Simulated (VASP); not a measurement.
## A VASP 6.6.1 single-point calculation on RbCaH3

INCAR

```
LWAVE = .FALSE.
ENCUT = 520
LASPH = .TRUE.
NELM = 67
NBANDS = 19
ISMEAR = -1
LCHARG = .FALSE.
IBRION = -1
PREC = Accurate
BMIX = 3
GGA = PE
NSW = 0
LREAL = .FALSE.
SIGMA = 0.02
ISIF = 2
EDIFF = 1E-7
```

KPOINTS

```
KPOINTS created by Atomic Simulation Environment
0
Gamma
6 6 6
0 0 0
```

POSCAR

```
Rb Ca H
 1.0000000000000000
     4.5165193057000002    0.0000000000000000    0.0000000000000000
     0.0000000000000000    4.4388351737000002    0.0000000000000000
     0.0000000000000000    0.0000000000000000    4.5165193057000002
 Rb  Ca  H
   1   1   3
Cartesian
  0.0000000000000000  0.0000000000000000  0.0000000000000000
  2.2582596528500001  2.2194175868500001  2.2582596528500001
  0.0000000000000000  2.2194175868500001  2.2582596528500001
  2.2582596528500001  0.0000000000000000  2.2582596528500001
  2.2582596528500001  2.2194175868500001  0.0000000000000000
```

The recommended PBE PAW datasets give the neutral cell 22 valence electrons.

Command

```
mpirun -np 1 vasp_std
```

OSZICAR

```
N       E                     dE             d eps       ncg     rms          rms(c)
DAV:   1     0.141309666326E+03    0.14131E+03   -0.10372E+04  1520   0.104E+03
DAV:   2    -0.725240864592E+01   -0.14856E+03   -0.14550E+03  1764   0.256E+02
DAV:   3    -0.162624412283E+02   -0.90100E+01   -0.89796E+01  2747   0.545E+01
DAV:   4    -0.164944414715E+02   -0.23200E+00   -0.23177E+00  2036   0.735E+00
DAV:   5    -0.165019281956E+02   -0.74867E-02   -0.74860E-02  2317   0.877E-01    0.691E+00
DAV:   6    -0.158288393168E+02    0.67309E+00   -0.21527E-01  2012   0.206E+00    0.492E+00
DAV:   7    -0.148445189588E+02    0.98432E+00   -0.20847E+00  1696   0.560E+00    0.164E+00
DAV:   8    -0.149403545980E+02   -0.95836E-01   -0.35123E-01  2410   0.351E+00    0.693E-01
DAV:   9    -0.149260978811E+02    0.14257E-01   -0.46793E-02  2087   0.978E-01    0.549E-01
DAV:  10    -0.149177249178E+02    0.83730E-02   -0.58097E-02  2123   0.169E+00    0.299E-01
DAV:  11    -0.149184713870E+02   -0.74647E-03   -0.61826E-03  2152   0.474E-01    0.217E-01
DAV:  12    -0.149192373029E+02   -0.76592E-03   -0.83767E-03  2386   0.434E-01    0.148E-01
DAV:  13    -0.149197459716E+02   -0.50867E-03   -0.85696E-04  2283   0.177E-01    0.469E-02
DAV:  14    -0.149200148740E+02   -0.26890E-03   -0.10325E-03  2461   0.837E-02    0.442E-02
DAV:  15    -0.149200086245E+02    0.62495E-05   -0.47302E-05  2264   0.449E-02    0.100E-02
DAV:  16    -0.149200162832E+02   -0.76588E-05   -0.56127E-05  2426   0.259E-02    0.159E-02
DAV:  17    -0.149200123384E+02    0.39449E-05   -0.10762E-05  2861   0.136E-02    0.246E-03
DAV:  18    -0.149200131492E+02   -0.81085E-06   -0.11878E-06  2907   0.414E-03    0.118E-03
DAV:  19    -0.149200123505E+02    0.79867E-06   -0.69765E-07  2399   0.384E-03    0.803E-04
DAV:  20    -0.149200123465E+02    0.40307E-08   -0.41143E-08  1144   0.128E-03
   1 F= -.14920012E+02 E0= -.14920012E+02  d E =-.235769E-11
```

From OUTCAR

```
k-points           NKPTS =     40   k-points in BZ     NKDIM =     40   number of bands    NBANDS=     19

   NELECT =      22.0000    total number of electrons

   dimension x,y,z NGX =    36 NGY =   36 NGZ =   36
   dimension x,y,z NGXF=    72 NGYF=   72 NGZF=   72

  energy-cutoff  :      520.00
  volume of cell :       90.55
      direct lattice vectors                 reciprocal lattice vectors
     4.516519306  0.000000000  0.000000000     0.221409438  0.000000000  0.000000000
     0.000000000  4.438835174  0.000000000     0.000000000  0.225284328  0.000000000
     0.000000000  0.000000000  4.516519306     0.000000000  0.000000000  0.221409438

 k-points in reciprocal lattice and weights: KPOINTS created by Atomic Simulation Env
   0.00000000  0.00000000  0.00000000       0.005
   0.16666667  0.00000000  0.00000000       0.019
   0.33333333  0.00000000  0.00000000       0.019
   0.50000000  0.00000000  0.00000000       0.009
   0.00000000  0.16666667  0.00000000       0.009
   0.16666667  0.16666667  0.00000000       0.037
   0.33333333  0.16666667  0.00000000       0.037
   0.50000000  0.16666667  0.00000000       0.019
   ...

 E-fermi :  -0.6656

 k-point     1 :       0.0000    0.0000    0.0000
  band No.  band energies     occupation
      1     -39.5355      2.00000
      2     -26.3872      2.00000
      3     -20.5618      2.00000
      4     -20.5618      2.00000
      5     -20.5505      2.00000
      6     -10.4479      2.00000
      7     -10.4479      2.00000
      8     -10.4352      2.00000
      9      -3.9042      2.00000
     10      -1.5635      2.00000
     11      -1.5628      2.00000
     12       5.0783      0.00000
     13       5.1511      0.00000
     14       5.1511      0.00000
     15       6.3744      0.00000
     16       6.4938      0.00000
     17       6.4938      0.00000
     18       6.5247      0.00000
     19       6.7329      0.00000

 k-point     2 :       0.1667    0.0000    0.0000
  band No.  band energies     occupation
      1     -39.5353      2.00000
      2     -26.3857      2.00000
      3     -20.5698      2.00000
      4     -20.5613      2.00000
      5     -20.5500      2.00000
      6     -10.5022      2.00000
      7     -10.4448      2.00000
      8     -10.4321      2.00000
      9      -3.6774      2.00000
     10      -1.5339      2.00000
     11      -1.5085      2.00000
     12       4.9443      0.00000
     13       5.0158      0.00000
     14       5.2194      0.00000
     15       5.5821      0.00000
     16       5.9168      0.00000
     17       6.1586      0.00000
     18       6.3681      0.00000
     19       6.9505      0.00000

 k-point     3 :       0.3333    0.0000    0.0000
  band No.  band energies     occupation
      1     -39.5348      2.00000
      2     -26.3826      2.00000
      3     -20.5858      2.00000
      4     -20.5604      2.00000
      5     -20.5492      2.00000
      6     -10.6068      2.00000
      7     -10.4386      2.00000
      8     -10.4259      2.00000
      9      -3.1061      2.00000
     10      -1.6150      2.00000
     11      -1.3931      2.00000
     12       4.7205      0.00000
     13       4.7890      0.00000
     14       4.9730      0.00000
     15       5.1532      0.00000
     16       5.3714      0.00000
     17       5.6451      0.00000
     18       5.8292      0.00000
     19       6.6510      0.00000

 ...

  Total        0.3400811      0.7881930      0.3400811      0.0000000      0.0000000      0.0000000
  in kB        6.0175025     13.9465366      6.0175025      0.0000000      0.0000000      0.0000000
  external PRESSURE =       8.6605138 kB  Pullay stress =       0.0000000 kB

 POSITION                                       TOTAL-FORCE (eV/Angst)
 -----------------------------------------------------------------------------------
      0.00000      0.00000      0.00000         0.000000      0.000000      0.000000
      2.25826      2.21942      2.25826         0.000000      0.000000      0.000000
      0.00000      2.21942      2.25826         0.000000      0.000000      0.000000
      2.25826      0.00000      2.25826         0.000000      0.000000      0.000000
      2.25826      2.21942      0.00000         0.000000      0.000000      0.000000
 -----------------------------------------------------------------------------------
    total drift:                                0.000000      0.000000      0.000000

  FREE ENERGIE OF THE ION-ELECTRON SYSTEM (eV)
  ---------------------------------------------------
  free  energy   TOTEN  =       -14.9200123465 eV

  energy  without entropy=      -14.9200123465  energy(sigma->0) =      -14.92001235
```

It converged. Results: gap between bands v and c on the k mesh 3.24 eV; least direct gap on the k mesh 3.24 eV; pressure 0.9 GPa. Band v is the last that the valence electrons fill when counted band by band, and c is the next.

On sound settings PBE gives a gap of 3.24 eV on its mesh and a pressure of 0.9 GPa for the intended cell.

The run took about 70 s on one core of a shared host (Intel Xeon Platinum 8488C) and held 0.24 GiB at most.
